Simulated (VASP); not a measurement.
# A VASP study of Co3Sn2S2 (r2SCAN): structure first, properties next, part 6 of 7

What structure and properties does r2SCAN give Co3Sn2S2, and how near are they to the measured ones? The start is a cell from a database of measured crystal structures.

VASP 6.6.1; r2SCAN, spin-polarised from a ferromagnetic start; plane waves and PAW (Co, Sn_d, S).

Still holding for the runs below: The magnetic state follows from one typed start and may not be the lowest. The k-mesh is coarse for a metal.

So far. Step 5 (Density of states (r2SCAN)): The finer mesh and the other smearing move the Fermi level by -0.00 eV from the 5×5×5 run, a small shift, which tests the Fermi level alone. Of the states within 0.3 eV of the Fermi level, the largest shares in the PAW spheres are Co d 68 % and S p 8 %. The rest lies in smaller channels or between the spheres. Step 6 (Vibrations at Γ (r2SCAN)): The three acoustic modes lie within 0.6 cm⁻¹ of zero, and all others are real.

## (7) Volume scan with r2SCAN

An equation of state needs energies on both sides of the minimum, all on one mesh and cutoff.

Contents of INCAR:

```
SYSTEM = Co3Sn2S2
PREC = Accurate
ENCUT = 400
EDIFF = 1E-06
NELM = 100
ISMEAR = 0
SIGMA = 0.05
LREAL = .FALSE.
ALGO = Normal
METAGGA = R2SCAN
LASPH = .TRUE.
NBANDS = 46
ISPIN = 2
MAGMOM = 0.428 0.428 0.428 -0.046 -0.058 -0.011 -0.011
LMAXMIX = 4
LORBIT = 11
LWAVE = .FALSE.
LCHARG = .FALSE.
KPAR = 4
ISIF = 2
```

Contents of POSCAR:

```
Co3Sn2S2
1.0
    2.6265874235      1.5164609560      4.2476261594
   -2.6265874235      1.5164609560      4.2476261594
    0.0000000000     -3.0329219121      4.2476261594
Co Sn S
3 2 2
Direct
    0.0000000000      0.0000000000      0.5000000000
    0.5000000000      0.0000000000      0.0000000000
    0.0000000000      0.5000000000      0.0000000000
    0.5000000000      0.5000000000      0.5000000000
    0.0000000000      0.0000000000      0.0000000000
    0.2804100339      0.2804100339      0.2804100339
    0.7195899661      0.7195899661      0.7195899661
```

Contents of KPOINTS:

```
Automatic mesh
0
Gamma
5 5 5
0 0 0
```

The projector-augmented-wave data sets are Co, Sn_d and S (PBE family, release 64).

Command:

```
$ mpirun -np 4 vasp_std
```

The log of the run:

```text
[... set-up lines as in an earlier step ...]
 entering main loop
       N       E                     dE             d eps       ncg     rms          rms(c)
DAV:   1     0.565494043959E+03    0.56549E+03   -0.25286E+04  3624   0.185E+03
DAV:   2    -0.173231911323E+02   -0.58282E+03   -0.55360E+03  3496   0.499E+02
DAV:   3    -0.115253859994E+03   -0.97931E+02   -0.94220E+02  3706   0.190E+02
DAV:   4    -0.121074408718E+03   -0.58205E+01   -0.57535E+01  4064   0.492E+01
DAV:   5    -0.121268271679E+03   -0.19386E+00   -0.19371E+00  4690   0.858E+00    0.268E+01
DAV:   6    -0.115903304730E+03    0.53650E+01   -0.56100E+01  3940   0.916E+01    0.269E+01
DAV:   7    -0.106679037694E+03    0.92243E+01   -0.22364E+01  4090   0.672E+01    0.915E+00
DAV:   8    -0.107246024218E+03   -0.56699E+00   -0.33037E+00  4860   0.113E+01    0.505E+00
DAV:   9    -0.107108875711E+03    0.13715E+00   -0.48705E-01  4090   0.812E+00    0.137E+00
DAV:  10    -0.107104679731E+03    0.41960E-02   -0.69264E-02  5436   0.209E+00    0.858E-01
DAV:  11    -0.107107657511E+03   -0.29778E-02   -0.13621E-02  4468   0.702E-01    0.448E-01
DAV:  12    -0.107108403549E+03   -0.74604E-03   -0.14937E-03  4568   0.271E-01    0.186E-01
DAV:  13    -0.107108443182E+03   -0.39633E-04   -0.29653E-04  4430   0.164E-01    0.823E-02
DAV:  14    -0.107108492320E+03   -0.49138E-04   -0.57222E-05  4792   0.597E-02    0.395E-02
DAV:  15    -0.107108507964E+03   -0.15644E-04   -0.20059E-05  4310   0.363E-02    0.172E-02
DAV:  16    -0.107108509221E+03   -0.12571E-05   -0.48854E-06  3664   0.184E-02    0.831E-03
DAV:  17    -0.107108509037E+03    0.18393E-06   -0.55449E-07  2144   0.756E-03
   1 F= -.10710851E+03 E0= -.10710733E+03  d E =-.235122E-02  mag=     1.0000
```

Wall time 73 s (4 MPI ranks of Intel Xeon 6975P-C (Granite Rapids), shared host); peak memory 1.2 GiB; 4.8 min of CPU time.

Parts of OUTCAR (step 7):

```text
   k-points           NKPTS =     19   k-points in BZ     NKDIM =     19   number of bands    NBANDS=     46

   ENCUT  =  400.0 eV  29.40 Ry    5.42 a.u.   8.51  8.51  8.51*2*pi/ulx,y,z

   NELECT =      67.0000    total number of electrons

 E-fermi :  10.6853

 spin component 1
 k-point     1 :       0.0000    0.0000    0.0000
  band No.  band energies     occupation
    ...
     32       9.5798      1.00000
     33       9.5798      1.00000
     34      10.0294      1.00000
     35      10.6048      0.98858
     36      10.6048      0.98858
     37      11.0401      0.00000
     38      11.7350      0.00000
     39      14.5579      0.00000
     40      14.5579      0.00000
     41      14.8946      0.00000
    ...

 k-point     2 :       0.2000    0.0000    0.0000
  band No.  band energies     occupation
    ...
     30       9.2130      1.00000
     31       9.2775      1.00000
     32       9.5933      1.00000
     33       9.6892      1.00000
     34      10.2436      1.00000
     35      10.6984      0.35537
     36      10.8319      0.00002
     37      11.9100      0.00000
     38      12.0152      0.00000
     39      13.9118      0.00000
    ...

  Total        5.8789738      5.8789738      6.8673900      0.0000000     -0.0000000      0.0000000
  in kB       92.7879285     92.7879285    108.3881154      0.0000000     -0.0000000      0.0000000
  external PRESSURE =      97.9879908 kB  Pullay stress =       0.0000000 kB

 POSITION                                       TOTAL-FORCE (eV/Angst)
 -----------------------------------------------------------------------------------
      0.00000     -1.51646      2.12381         0.000000     -0.000000      0.000000
      1.31329      0.75823      2.12381        -0.000000     -0.000000      0.000000
     -1.31329      0.75823      2.12381         0.000000     -0.000000     -0.000000
      0.00000     -0.00000      6.37144        -0.000000     -0.000000      0.000000
      0.00000      0.00000      0.00000        -0.000000     -0.000000      0.000000
      0.00000     -0.00000      3.57323        -0.000000     -0.000000      0.866383
      0.00000     -0.00000      9.16965        -0.000000      0.000000     -0.866383
 -----------------------------------------------------------------------------------
    total drift:                               -0.000000      0.000000      0.000000

  FREE ENERGIE OF THE ION-ELECTRON SYSTEM (eV)
  ---------------------------------------------------
  free  energy   TOTEN  =      -107.1085090371 eV

  energy  without entropy=     -107.1061578139  energy(sigma->0) =     -107.10733343

 magnetization (x)
# of ion       s       p       d       tot
------------------------------------------
    1       -0.001  -0.014   0.420   0.405
    2       -0.001  -0.014   0.420   0.405
    3       -0.001  -0.014   0.420   0.405
    4        0.008  -0.036  -0.011  -0.038
    5        0.004  -0.045  -0.010  -0.051
    6       -0.001  -0.003   0.000  -0.005
    7       -0.001  -0.003   0.000  -0.005
--------------------------------------------------
tot          0.007  -0.129   1.240   1.118

[... 2 parts as in an earlier step ...]

[... 18 further parts left out ...]
```

The scan keeps the cell's shape and the fractional positions fixed.

This step gave:

- electronic steps: 17
- irreducible k points: 19
- free energy (TOTEN): -107.1085 eV
- energy at zero smearing: -107.1073 eV
- Fermi energy: 10.69 eV
- pressure: 9.799 GPa

Force by atom:

```
atom  x (eV/Å)  y (eV/Å)  z (eV/Å)   size
 Co1     0.000     0.000     0.000  0.000
 Co2     0.000     0.000     0.000  0.000
 Co3     0.000     0.000     0.000  0.000
 Sn4     0.000     0.000     0.000  0.000
 Sn5     0.000     0.000     0.000  0.000
  S6     0.000     0.000     0.866  0.866
  S7     0.000     0.000    -0.866  0.866
```

The pressure here is 9.80 GPa.

## (8) Volume scan with r2SCAN (run 2)

INCAR is that of step 7.

POSCAR: that of step 7 with these lines changed.

```diff
@@ -2,5 +2,5 @@
 1.0
-    2.6265874235      1.5164609560      4.2476261594
-   -2.6265874235      1.5164609560      4.2476261594
-    0.0000000000     -3.0329219121      4.2476261594
+    2.6450851275      1.5271406104      4.2775400052
+   -2.6450851275      1.5271406104      4.2775400052
+    0.0000000000     -3.0542812208      4.2775400052
 Co Sn S
```

KPOINTS is that of step 7.

Command:

```
$ mpirun -np 4 vasp_std
```

The log of the run:

```text
[... set-up lines as in an earlier step ...]
 entering main loop
       N       E                     dE             d eps       ncg     rms          rms(c)
DAV:   1     0.562576185678E+03    0.56258E+03   -0.25400E+04  3586   0.183E+03
DAV:   2    -0.174477921354E+02   -0.58002E+03   -0.55118E+03  3502   0.493E+02
DAV:   3    -0.115379798122E+03   -0.97932E+02   -0.93866E+02  3738   0.189E+02
DAV:   4    -0.121270234384E+03   -0.58904E+01   -0.58231E+01  4012   0.491E+01
DAV:   5    -0.121462886552E+03   -0.19265E+00   -0.19251E+00  4528   0.854E+00    0.262E+01
DAV:   6    -0.116710569591E+03    0.47523E+01   -0.59187E+01  3904   0.932E+01    0.280E+01
DAV:   7    -0.106756079911E+03    0.99545E+01   -0.23167E+01  4096   0.682E+01    0.882E+00
DAV:   8    -0.107348983456E+03   -0.59290E+00   -0.35508E+00  4938   0.120E+01    0.505E+00
DAV:   9    -0.107220767430E+03    0.12822E+00   -0.47567E-01  4090   0.784E+00    0.141E+00
DAV:  10    -0.107214581831E+03    0.61856E-02   -0.69001E-02  5426   0.214E+00    0.861E-01
DAV:  11    -0.107217540709E+03   -0.29589E-02   -0.14199E-02  4506   0.716E-01    0.455E-01
DAV:  12    -0.107218432416E+03   -0.89171E-03   -0.15528E-03  4614   0.286E-01    0.183E-01
DAV:  13    -0.107218480979E+03   -0.48562E-04   -0.32818E-04  4296   0.172E-01    0.804E-02
DAV:  14    -0.107218528146E+03   -0.47168E-04   -0.55346E-05  4672   0.577E-02    0.408E-02
DAV:  15    -0.107218544572E+03   -0.16425E-04   -0.19440E-05  4186   0.324E-02    0.173E-02
DAV:  16    -0.107218545904E+03   -0.13319E-05   -0.47086E-06  3628   0.178E-02    0.833E-03
DAV:  17    -0.107218545705E+03    0.19846E-06   -0.56490E-07  2186   0.796E-03
   1 F= -.10721855E+03 E0= -.10721732E+03  d E =-.244365E-02  mag=     1.0000
```

It took 73 s on 4 MPI ranks; peak memory 1.3 GiB.

OUTCAR, selected parts (step 8):

```text
   ENCUT  =  400.0 eV  29.40 Ry    5.42 a.u.   8.57  8.57  8.57*2*pi/ulx,y,z

   NELECT =      67.0000    total number of electrons

 E-fermi :  10.3452

 spin component 1
 k-point     1 :       0.0000    0.0000    0.0000
  band No.  band energies     occupation
    ...
     32       9.2894      1.00000
     33       9.2894      1.00000
     34       9.6991      1.00000
     35      10.2801      0.96713
     36      10.2801      0.96713
     37      10.6640      0.00000
     38      11.3421      0.00000
     39      14.1507      0.00000
     40      14.1507      0.00000
     41      14.5248      0.00000
    ...

 k-point     2 :       0.2000   -0.0000    0.0000
  band No.  band energies     occupation
    ...
     30       8.9328      1.00000
     31       8.9906      1.00000
     32       9.2998      1.00000
     33       9.3957      1.00000
     34       9.9154      1.00000
     35      10.3618      0.31842
     36      10.5037      0.00000
     37      11.5170      0.00000
     38      11.6456      0.00000
     39      13.5090      0.00000
    ...

  Total        3.7483265      3.7483265      4.3878156      0.0000000      0.0000000      0.0000000
  in kB       57.9273935     57.9273935     67.8101870      0.0000000      0.0000000      0.0000000
  external PRESSURE =      61.2216580 kB  Pullay stress =       0.0000000 kB

 POSITION                                       TOTAL-FORCE (eV/Angst)
 -----------------------------------------------------------------------------------
      0.00000     -1.52714      2.13877        -0.000000      0.000000     -0.000000
      1.32254      0.76357      2.13877         0.000000      0.000000      0.000000
     -1.32254      0.76357      2.13877        -0.000000      0.000000      0.000000
      0.00000      0.00000      6.41631         0.000000     -0.000000      0.000000
      0.00000      0.00000      0.00000         0.000000      0.000000      0.000000
      0.00000      0.00000      3.59840         0.000000      0.000000      0.551022
      0.00000      0.00000      9.23422         0.000000     -0.000000     -0.551022
 -----------------------------------------------------------------------------------
    total drift:                               -0.000000      0.000000      0.000000

  FREE ENERGIE OF THE ION-ELECTRON SYSTEM (eV)
  ---------------------------------------------------
  free  energy   TOTEN  =      -107.2185457051 eV

  energy  without entropy=     -107.2161020527  energy(sigma->0) =     -107.21732388

 magnetization (x)
# of ion       s       p       d       tot
------------------------------------------
    1       -0.001  -0.014   0.428   0.413
    2       -0.001  -0.014   0.428   0.413
    3       -0.001  -0.014   0.428   0.413
    4        0.008  -0.038  -0.010  -0.041
    5        0.004  -0.047  -0.010  -0.053
    6       -0.001  -0.005   0.000  -0.007
    7       -0.001  -0.005   0.000  -0.007
--------------------------------------------------
tot          0.007  -0.138   1.263   1.131

[... 4 parts as in an earlier step ...]

[... 17 further parts left out ...]
```

Numbers from this step:

```
free energy (TOTEN)     : -107.2185 eV
energy at zero smearing : -107.2173 eV
Fermi energy            : 10.35 eV
pressure                : 6.122 GPa
```

Force by atom:

```csv
atom,x (eV/Å),y (eV/Å),z (eV/Å),size
Co1,0.000,0.000,0.000,0.000
Co2,0.000,0.000,0.000,0.000
Co3,0.000,0.000,0.000,0.000
Sn4,0.000,0.000,0.000,0.000
Sn5,0.000,0.000,0.000,0.000
S6,0.000,0.000,0.551,0.551
S7,0.000,0.000,-0.551,0.551
```

The pressure falls from 9.80 to 6.12 GPa.

The run ends at a pressure of 6.12 GPa, with forces up to 0.55 eV/Å.

## (9) Volume scan with r2SCAN (run 3)

INCAR is that of step 8.

POSCAR: that of step 8 with these lines changed.

```diff
@@ -2,5 +2,5 @@
 1.0
-    2.6450851275      1.5271406104      4.2775400052
-   -2.6450851275      1.5271406104      4.2775400052
-    0.0000000000     -3.0542812208      4.2775400052
+    2.6633276704      1.5376729475      4.3070412134
+   -2.6633276704      1.5376729475      4.3070412134
+    0.0000000000     -3.0753458949      4.3070412134
 Co Sn S
```

KPOINTS is that of step 8.

Command:

```
$ mpirun -np 4 vasp_std
```

The log of the run:

```text
[... set-up lines as in an earlier step ...]
 entering main loop
       N       E                     dE             d eps       ncg     rms          rms(c)
DAV:   1     0.563174013788E+03    0.56317E+03   -0.25337E+04  3556   0.182E+03
DAV:   2    -0.181063752627E+02   -0.58128E+03   -0.55226E+03  3496   0.494E+02
DAV:   3    -0.115588220681E+03   -0.97482E+02   -0.93850E+02  3774   0.189E+02
DAV:   4    -0.121418076048E+03   -0.58299E+01   -0.57561E+01  4088   0.491E+01
[...]
DAV:  15    -0.107281981717E+03   -0.17332E-04   -0.20046E-05  4192   0.313E-02    0.178E-02
DAV:  16    -0.107281983080E+03   -0.13626E-05   -0.46625E-06  3596   0.171E-02    0.857E-03
DAV:  17    -0.107281982827E+03    0.25286E-06   -0.56556E-07  2156   0.812E-03
   1 F= -.10728198E+03 E0= -.10728071E+03  d E =-.254610E-02  mag=     1.0000
```

Run time: 85 s. Hardware: 4 MPI ranks; peak memory 1.2 GiB; 5.6 min of CPU time.

Parts of OUTCAR (step 9):

```text
  Total        1.7828972      1.7828972      2.0976572      0.0000000      0.0000000      0.0000000
  in kB       26.9909408     26.9909408     31.7560335      0.0000000      0.0000000      0.0000000
  external PRESSURE =      28.5793050 kB  Pullay stress =       0.0000000 kB

 POSITION                                       TOTAL-FORCE (eV/Angst)
 -----------------------------------------------------------------------------------
      0.00000     -1.53767      2.15352        -0.000000      0.000000      0.000000
      1.33166      0.76884      2.15352         0.000000      0.000000      0.000000
     -1.33166      0.76884      2.15352        -0.000000     -0.000000      0.000000
      0.00000      0.00000      6.46056         0.000000      0.000000      0.000000
      0.00000      0.00000      0.00000         0.000000      0.000000      0.000000
      0.00000      0.00000      3.62321         0.000000      0.000000      0.260692
      0.00000      0.00000      9.29791         0.000000     -0.000000     -0.260692
 -----------------------------------------------------------------------------------
    total drift:                               -0.000000      0.000000      0.000000

  FREE ENERGIE OF THE ION-ELECTRON SYSTEM (eV)
  ---------------------------------------------------
  free  energy   TOTEN  =      -107.2819828269 eV

  energy  without entropy=     -107.2794367299  energy(sigma->0) =     -107.28070978

 magnetization (x)
# of ion       s       p       d       tot
------------------------------------------
    1       -0.001  -0.015   0.436   0.420
    2       -0.001  -0.015   0.436   0.420
    3       -0.001  -0.015   0.436   0.420
    4        0.007  -0.040  -0.010  -0.043
    5        0.004  -0.050  -0.010  -0.055
    6       -0.002  -0.007   0.000  -0.009
    7       -0.002  -0.007   0.000  -0.009
--------------------------------------------------
tot          0.006  -0.148   1.286   1.144

[... 1 part as in an earlier step ...]

[... 2 further parts left out ...]
[key lines of the parts left out:]
E-fermi :  10.0176
```

The pressure falls from 6.12 to 2.86 GPa.

The run ends at a pressure of 2.86 GPa, with forces up to 0.26 eV/Å.

## (10) Volume scan with r2SCAN (run 4)

INCAR is that of step 9.

POSCAR: that of step 9 with these lines changed.

```diff
@@ -2,5 +2,5 @@
 1.0
-    2.6633276704      1.5376729475      4.3070412134
-   -2.6633276704      1.5376729475      4.3070412134
-    0.0000000000     -3.0753458949      4.3070412134
+    2.6813236735      1.5480629447      4.3361437260
+   -2.6813236735      1.5480629447      4.3361437260
+    0.0000000000     -3.0961258894      4.3361437260
 Co Sn S
```

KPOINTS is that of step 9.

Command:

```
$ mpirun -np 4 vasp_std
```

The log of the run:

```text
[... set-up lines as in an earlier step ...]
 entering main loop
       N       E                     dE             d eps       ncg     rms          rms(c)
DAV:   1     0.556321275836E+03    0.55632E+03   -0.25377E+04  3576   0.180E+03
DAV:   2    -0.199559563116E+02   -0.57628E+03   -0.54779E+03  3496   0.488E+02
DAV:   3    -0.115769203188E+03   -0.95813E+02   -0.91904E+02  3736   0.187E+02
DAV:   4    -0.121525259547E+03   -0.57561E+01   -0.56826E+01  4042   0.484E+01
[...]
DAV:  15    -0.107304103201E+03   -0.18227E-04   -0.20702E-05  4106   0.311E-02    0.184E-02
DAV:  16    -0.107304104731E+03   -0.15300E-05   -0.47576E-06  3598   0.165E-02    0.903E-03
DAV:  17    -0.107304104434E+03    0.29755E-06   -0.60011E-07  2210   0.826E-03
   1 F= -.10730410E+03 E0= -.10730278E+03  d E =-.265262E-02  mag=     1.0000
```

Run time: 74 s. Hardware: 4 MPI ranks; peak memory 1.3 GiB; 4.8 min of CPU time.

From OUTCAR (step 10):

```text
  Total       -0.0298317     -0.0298317     -0.0172531      0.0000000     -0.0000000      0.0000000
  in kB       -0.4425848     -0.4425848     -0.2559678      0.0000000     -0.0000000      0.0000000
  external PRESSURE =      -0.3803791 kB  Pullay stress =       0.0000000 kB

 POSITION                                       TOTAL-FORCE (eV/Angst)
 -----------------------------------------------------------------------------------
      0.00000     -1.54806      2.16807        -0.000000     -0.000000     -0.000000
      1.34066      0.77403      2.16807        -0.000000     -0.000000     -0.000000
     -1.34066      0.77403      2.16807         0.000000     -0.000000     -0.000000
      0.00000      0.00000      6.50422        -0.000000     -0.000000     -0.000000
      0.00000      0.00000      0.00000        -0.000000     -0.000000     -0.000000
      0.00000      0.00000      3.64769        -0.000000      0.000000     -0.006924
      0.00000      0.00000      9.36074        -0.000000     -0.000000      0.006924
 -----------------------------------------------------------------------------------
    total drift:                               -0.000000      0.000000      0.000000

  FREE ENERGIE OF THE ION-ELECTRON SYSTEM (eV)
  ---------------------------------------------------
  free  energy   TOTEN  =      -107.3041044337 eV

  energy  without entropy=     -107.3014518088  energy(sigma->0) =     -107.30277812

 magnetization (x)
# of ion       s       p       d       tot
------------------------------------------
    1       -0.001  -0.015   0.443   0.428
    2       -0.001  -0.015   0.443   0.428
    3       -0.001  -0.015   0.443   0.428
    4        0.007  -0.043  -0.010  -0.046
    5        0.004  -0.052  -0.010  -0.058
    6       -0.002  -0.009   0.000  -0.011
    7       -0.002  -0.009   0.000  -0.011
--------------------------------------------------
tot          0.006  -0.157   1.310   1.158

[... 2 parts as in an earlier step ...]

[... 1 further part left out ...]
[key lines of the parts left out:]
E-fermi :   9.7019
```

The pressure falls from 2.86 to -0.04 GPa.

The run ends at a pressure of -0.04 GPa, with forces up to 0.0069 eV/Å.

(Part 6 of 7 ends here.)

[Lines on the potential files, build, host, timing and source positions are cut from VASP's logs without a mark.]

[Logs are printed without paths, hosts, clocks, repeated set-up lines and the standing remarks that a program may print on its own settings, such as how far it seeks lower states.]

[Hosts, paths, dates, database ids (printed as entryN), source tags and the programs' standing remarks are cut or masked in the printed files.]

[A measured line is paired with the nearest computed mode of its activity, which favours agreement.]

[In band tables of VASP the shares of atoms and orbitals are scaled to a sum of 1 inside the atoms' spheres.]
